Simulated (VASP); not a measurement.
# Bi2SO2: input slips in a band-gap run and what they do, part 2 of 2

Aim: see how common mistakes in a band-structure run show up, on Bi2SO2. The starting structure is a computed structure from the Materials Project. The atoms were first relaxed with LDA in that cell, in a run that isn't shown, and the relaxed structure is the one below.

VASP 6.6.1.

Results so far: reference 0.760 eV; one electron missing no gap to read.

## 4. Bands with a wide metal-type smearing

Level of this step: LDA; plane waves and PAW (Bi_d, S, O) (VASP).

A slip made on purpose: a wide metal-type smearing. Against step 2 the input has ISMEAR = 1 and SIGMA = 1 (also changed: NELM).

Input file INCAR:

```
SYSTEM = Bi2SO2
PREC = Accurate
ENCUT = 460
EDIFF = 1E-06
NELM = 60
ISMEAR = 1
SIGMA = 1
LREAL = .FALSE.
ALGO = Normal
GGA = CA
NBANDS = 73
LORBIT = 11
LWAVE = .FALSE.
LCHARG = .FALSE.
KPAR = 8
NCORE = 2
LASPH = .TRUE.
```

Input file POSCAR:

```
Bi2SO2
1.0
    3.8772959500      0.0000000000      0.0000000000
    0.0000000000     11.9636884400      0.0000000000
    0.0000000000      0.0000000000      3.8426028900
Bi S O
4 2 4
Direct
    0.0808930746      0.3560691186      0.0000000000
    0.9191069254      0.6439308814      0.0000000000
    0.5808930746      0.1439308814      0.5000000000
    0.4191069254      0.8560691186      0.5000000000
    0.5000000000      0.5000000000      0.5000000000
    0.0000000000      0.0000000000      0.0000000000
    0.0590215159      0.2491246133      0.5000000000
    0.9409784841      0.7508753867      0.5000000000
    0.5590215159      0.2508753867      0.0000000000
    0.4409784841      0.7491246133      0.0000000000
```

Input file KPOINTS:

```
Automatic mesh
0
Gamma
6 2 6
0 0 0
```

Input file KPOINTS_OPT:

```
Line mode
8
Line-mode
Reciprocal
  0.00000000   0.00000000   0.00000000 GAMMA
  0.00000000   0.00000000   0.50000000 X

  0.00000000   0.00000000   0.50000000 X
  0.50000000   0.00000000   0.50000000 S

  0.50000000   0.00000000   0.50000000 S
  0.50000000   0.00000000   0.00000000 Y

  0.50000000   0.00000000   0.00000000 Y
  0.00000000   0.00000000   0.00000000 GAMMA

  0.00000000   0.00000000   0.00000000 GAMMA
  0.00000000   0.50000000   0.00000000 Z

  0.00000000   0.50000000   0.00000000 Z
  0.00000000   0.50000000   0.50000000 U

  0.00000000   0.50000000   0.50000000 U
  0.50000000   0.50000000   0.50000000 R

  0.50000000   0.50000000   0.50000000 R
  0.50000000   0.50000000   0.00000000 T

  0.50000000   0.50000000   0.00000000 T
  0.00000000   0.50000000   0.00000000 Z

  0.50000000   0.00000000   0.00000000 Y
  0.50000000   0.50000000   0.00000000 T

  0.00000000   0.50000000   0.50000000 U
  0.00000000   0.00000000   0.50000000 X

  0.50000000   0.00000000   0.50000000 S
  0.50000000   0.50000000   0.50000000 R
```

The projector-augmented-wave data sets are Bi_d, S and O (LDA family, release 64).

Command:

```
> mpirun -np 16 vasp_std
```

Output:

```text
[... set-up lines as in an earlier step ...]
 entering main loop
       N       E                     dE             d eps       ncg     rms          rms(c)
DAV:   1     0.117907808770E+04    0.11791E+04   -0.41262E+04  4728   0.146E+03
DAV:   2     0.137608384336E+03   -0.10415E+04   -0.96665E+03  4816   0.447E+02
DAV:   3    -0.561047162934E+02   -0.19371E+03   -0.18262E+03  5342   0.189E+02
DAV:   4    -0.685450949644E+02   -0.12440E+02   -0.12275E+02  5472   0.496E+01
[...]
DAV:  12    -0.604623673744E+02   -0.16199E-04   -0.17679E-04  5663   0.603E-02    0.239E-02
DAV:  13    -0.604623615586E+02    0.58158E-05   -0.27175E-05  5688   0.210E-02    0.141E-02
DAV:  14    -0.604623616872E+02   -0.12862E-06   -0.15596E-06  3519   0.502E-03
   1 F= -.60462362E+02 E0= -.60617601E+02  d E =0.465718E+00
 Start KPOINTS_OPT (optional k-point list driver)
k-point batch [1-32\96]
       N       E                     dE             ncg
DAV:   1     0.183784696466E+05   -0.43835E+05     4704
DAV:   2    -0.142185744041E+05   -0.32597E+05     4744
DAV:   3    -0.202026034313E+05   -0.59840E+04     5407
DAV:   4    -0.205946780001E+05   -0.39207E+03     5496
[...]
DAV:   8    -0.206093190645E+05   -0.26574E-03     6672
DAV:   9    -0.206093190687E+05   -0.41498E-05     4144
DAV:  10    -0.206093190692E+05   -0.55412E-06     3320
[...]
k-point batch [65-96\96]
       N       E                     dE             ncg
DAV:   1     0.181924123044E+05   -0.55585E+05     4680
DAV:   2    -0.142556652631E+05   -0.32448E+05     4744
DAV:   3    -0.202377722000E+05   -0.59821E+04     5383
DAV:   4    -0.206296040339E+05   -0.39183E+03     5456
[...]
DAV:   8    -0.206443313546E+05   -0.23523E-03     6648
DAV:   9    -0.206443313595E+05   -0.49374E-05     4224
DAV:  10    -0.206443313602E+05   -0.61347E-06     3336
```

Elapsed: 2.1 min, on 16 MPI ranks of AMD EPYC 7R43, shared host; peak memory 5.4 GiB; 34 min of CPU time.

Parts of OUTCAR (step 4):

```text
  Total       -5.2636291     -4.2937739     -5.1438321      0.0000000      0.0000000      0.0000000
  in kB      -47.3125449    -38.5949255    -46.2357405      0.0000000      0.0000000      0.0000000
  external PRESSURE =     -44.0477370 kB  Pullay stress =       0.0000000 kB

 POSITION                                       TOTAL-FORCE (eV/Angst)
 -----------------------------------------------------------------------------------
      0.31365      4.25990      0.00000         0.023539     -0.020015      0.000000
      3.56365      7.70379      0.00000        -0.023539      0.020015     -0.000000
      2.25229      1.72194      1.92130         0.023539      0.020015     -0.000000
      1.62500     10.24174      1.92130        -0.023539     -0.020015     -0.000000
      1.93865      5.98184      1.92130         0.000000     -0.000000      0.000000
      0.00000      0.00000      0.00000         0.000000     -0.000000      0.000000
      0.22884      2.98045      1.92130        -0.001926      0.000729      0.000000
      3.64845      8.98324      1.92130         0.001926     -0.000729      0.000000
      2.16749      3.00139      0.00000        -0.001926     -0.000729      0.000000
      1.70980      8.96229      0.00000         0.001926      0.000729      0.000000
 -----------------------------------------------------------------------------------
    total drift:                                0.000000      0.000000     -0.000000

  FREE ENERGIE OF THE ION-ELECTRON SYSTEM (eV)
  ---------------------------------------------------
  free  energy   TOTEN  =       -60.4623616872 eV

  energy  without entropy=      -60.9280796102  energy(sigma->0) =      -60.61760099

[... 2 parts as in an earlier step ...]

[... 1 further part left out ...]
[key lines of the parts left out:]
E-fermi :   6.8207
```

With a wide metal-type smearing the gap is 0.767 eV, +0.008 eV from the reference.

## 5. Bands with a cutoff far too low

A slip made on purpose: a cutoff far too low. Against step 2 the input has ENCUT = 180 (also changed: NELM).

Edit INCAR of step 4 so:

```diff
@@ -2,7 +2,7 @@
 PREC = Accurate
-ENCUT = 460
+ENCUT = 180
 EDIFF = 1E-06
 NELM = 60
-ISMEAR = 1
-SIGMA = 1
+ISMEAR = 0
+SIGMA = 0.03
 LREAL = .FALSE.
```

POSCAR is that of step 4.

KPOINTS is that of step 4.

KPOINTS_OPT is that of step 4.

Command:

```
> mpirun -np 16 vasp_std
```

Output:

```text
[... set-up lines as in an earlier step ...]
 entering main loop
       N       E                     dE             d eps       ncg     rms          rms(c)
DAV:   1     0.598631731841E+03    0.59863E+03   -0.26737E+04  4872   0.670E+02
DAV:   2    -0.154904576280E+02   -0.61412E+03   -0.58214E+03  5196   0.254E+02
DAV:   3    -0.641674636412E+02   -0.48677E+02   -0.47797E+02  5335   0.803E+01
DAV:   4    -0.649904860963E+02   -0.82302E+00   -0.82115E+00  5304   0.110E+01
[...]
DAV:  12    -0.594988220871E+02   -0.38348E-05   -0.67238E-05  5214   0.294E-02    0.327E-02
DAV:  13    -0.594988166142E+02    0.54730E-05   -0.12509E-05  5336   0.140E-02    0.781E-03
DAV:  14    -0.594988167503E+02   -0.13617E-06   -0.20620E-06  3924   0.515E-03
   1 F= -.59498817E+02 E0= -.59498817E+02  d E =-.181814E-13
 Start KPOINTS_OPT (optional k-point list driver)
k-point batch [1-32\96]
       N       E                     dE             ncg
DAV:   1     0.939368849575E+02   -0.39773E+05     4896
DAV:   2    -0.196094775724E+05   -0.19703E+05     5190
DAV:   3    -0.212142531367E+05   -0.16048E+04     5361
DAV:   4    -0.212411302662E+05   -0.26877E+02     5317
DAV:   5    -0.212415840121E+05   -0.45375E+00     5296
DAV:   6    -0.212415962563E+05   -0.12244E-01     5367
DAV:   7    -0.212415966629E+05   -0.40652E-03     5352
DAV:   8    -0.212415966776E+05   -0.14743E-04     5088
DAV:   9    -0.212415966781E+05   -0.53498E-06     3480
[...]
k-point batch [65-96\96]
       N       E                     dE             ncg
DAV:   1     0.225058898516E+03   -0.46405E+05     4944
DAV:   2    -0.196343000184E+05   -0.19859E+05     5164
DAV:   3    -0.212507844397E+05   -0.16165E+04     5399
DAV:   4    -0.212777119765E+05   -0.26928E+02     5272
DAV:   5    -0.212781692210E+05   -0.45724E+00     5384
DAV:   6    -0.212781816371E+05   -0.12416E-01     5366
DAV:   7    -0.212781820510E+05   -0.41389E-03     5432
DAV:   8    -0.212781820660E+05   -0.15036E-04     5140
DAV:   9    -0.212781820666E+05   -0.52135E-06     3352
```

Wall time 34 s (16 MPI ranks); peak memory 2.6 GiB; 8.6 min of CPU time.

OUTCAR, selected parts (step 5):

```text
  Total     -165.4026438   -164.9423823   -166.1779320     -0.0000000      0.0000000      0.0000000
  in kB    -1486.7347018  -1482.5976044  -1493.7034408     -0.0000000      0.0000000      0.0000000
  external PRESSURE =   -1487.6785823 kB  Pullay stress =       0.0000000 kB

 POSITION                                       TOTAL-FORCE (eV/Angst)
 -----------------------------------------------------------------------------------
      0.31365      4.25990      0.00000        -0.298816     -0.238763     -0.000000
      3.56365      7.70379      0.00000         0.298816      0.238763      0.000000
      2.25229      1.72194      1.92130        -0.298816      0.238763     -0.000000
      1.62500     10.24174      1.92130         0.298816     -0.238763      0.000000
      1.93865      5.98184      1.92130         0.000000      0.000000      0.000000
      0.00000      0.00000      0.00000         0.000000      0.000000      0.000000
      0.22884      2.98045      1.92130         0.300869      0.055430     -0.000000
      3.64845      8.98324      1.92130        -0.300869     -0.055430      0.000000
      2.16749      3.00139      0.00000         0.300869     -0.055430     -0.000000
      1.70980      8.96229      0.00000        -0.300869      0.055430      0.000000
 -----------------------------------------------------------------------------------
    total drift:                                0.000000      0.000000     -0.000000

  FREE ENERGIE OF THE ION-ELECTRON SYSTEM (eV)
  ---------------------------------------------------
  free  energy   TOTEN  =       -59.4988167503 eV

  energy  without entropy=      -59.4988167503  energy(sigma->0) =      -59.49881675

[... 1 part as in an earlier step ...]

[... 2 further parts left out ...]
[key lines of the parts left out:]
E-fermi :   6.6348
```

With a cutoff far too low the gap is 0.516 eV, -0.244 eV from the reference.

## 6. Bands with a fixed density without a density file

A slip made on purpose: a fixed density without a density file. Against step 2 the input has ICHARG = 11 (also changed: NELM).

Edit INCAR of step 5 so:

```diff
@@ -2,3 +2,3 @@
 PREC = Accurate
-ENCUT = 180
+ENCUT = 460
 EDIFF = 1E-06
@@ -17 +17,2 @@
 LASPH = .TRUE.
+ICHARG = 11
```

POSCAR is that of step 5.

KPOINTS is that of step 5.

KPOINTS_OPT is that of step 5.

Command:

```
> mpirun -np 16 vasp_std
```

Output:

```text
[banner, memory and clock lines left out]
running   16 mpi-ranks, on    1 nodes
[...]
LDA part: xc-table for (Slater(with rela. corr.)+CA(PZ))
 , standard interpolation
 POSCAR, INCAR and KPOINTS ok, starting setup
[...]
WARNING: CHGCAR is incomplete
|                                                                             |
|     EEEEEEE  RRRRRR   RRRRRR   OOOOOOO  RRRRRR      ###     ###     ###     |
|     E        R     R  R     R  O     O  R     R     ###     ###     ###     |
|     E        R     R  R     R  O     O  R     R     ###     ###     ###     |
|     EEEEE    RRRRRR   RRRRRR   O     O  RRRRRR       #       #       #      |
|     E        R   R    R   R    O     O  R   R                               |
|     E        R    R   R    R   O     O  R    R      ###     ###     ###     |
|     EEEEEEE  R     R  R     R  OOOOOOO  R     R     ###     ###     ###     |
|                                                                             |
|     ERROR: charge density could not be read from file CHGCAR for            |
|     ICHARG>10                                                               |
|                                                                             |
|       ---->  I REFUSE TO CONTINUE WITH THIS SICK JOB ... BYE!!! <----       |
|                                                                             |

1
1
1
1
1
1
1
1
1
1
1
1
1
1
1
1
```

Run time: 8.6 s. Hardware: 16 MPI ranks.

VASP stopped with this message: “ERROR: charge density could not be read from file CHGCAR for ICHARG>10”.

## 7. Comparison

```csv
run,ended,gap (eV),change (eV),core minutes
reference,converged,0.76,-,37.9
one electron missing,converged,none,-,38.7
a wide metal-type smearing,converged,0.767,0.008,33.9
a cutoff far too low,converged,0.516,-0.244,9.07
a fixed density without a density file,stopped by VASP,-,-,2.29
```

Core minutes are wall time times ranks of the run shown, on a shared host.

## 8. Outcome

```json
{
 "reference gap": "0.760 eV",
 "gap with one electron missing": "none to read from the occupations",
 "gap with a wide metal-type smearing": "0.767 eV",
 "gap with a cutoff far too low": "0.516 eV",
 "run with a fixed density without a density file": "stopped by VASP"
}
```

VASP stopped by itself in the run with a fixed density without a density file. Finished, but with signs in the output that stand out against the reference: one electron missing, with no gap to read, since by its occupations the run counts as a metal (its levels may still leave one) (signs: a warning on the charge density, a stress of up to 17.0 GPa and forces of up to 0.40 eV/Å); a wide metal-type smearing, with the gap changed by +0.01 eV (signs: a large entropy term in the energy); a cutoff far too low, with the gap changed by -0.24 eV (signs: a stress of up to 149.4 GPa and forces of up to 0.38 eV/Å). Further runs on this material are not shown.

[Lines on the potential files, build, host, timing and source positions are cut from VASP's logs without a mark.]

[Logs are printed without paths, hosts, clocks, repeated set-up lines and the standing remarks that a program may print on its own settings, such as how far it seeks lower states.]

[Hosts, paths, dates, database ids (printed as entryN), source tags and the programs' standing remarks are cut or masked in the printed files.]
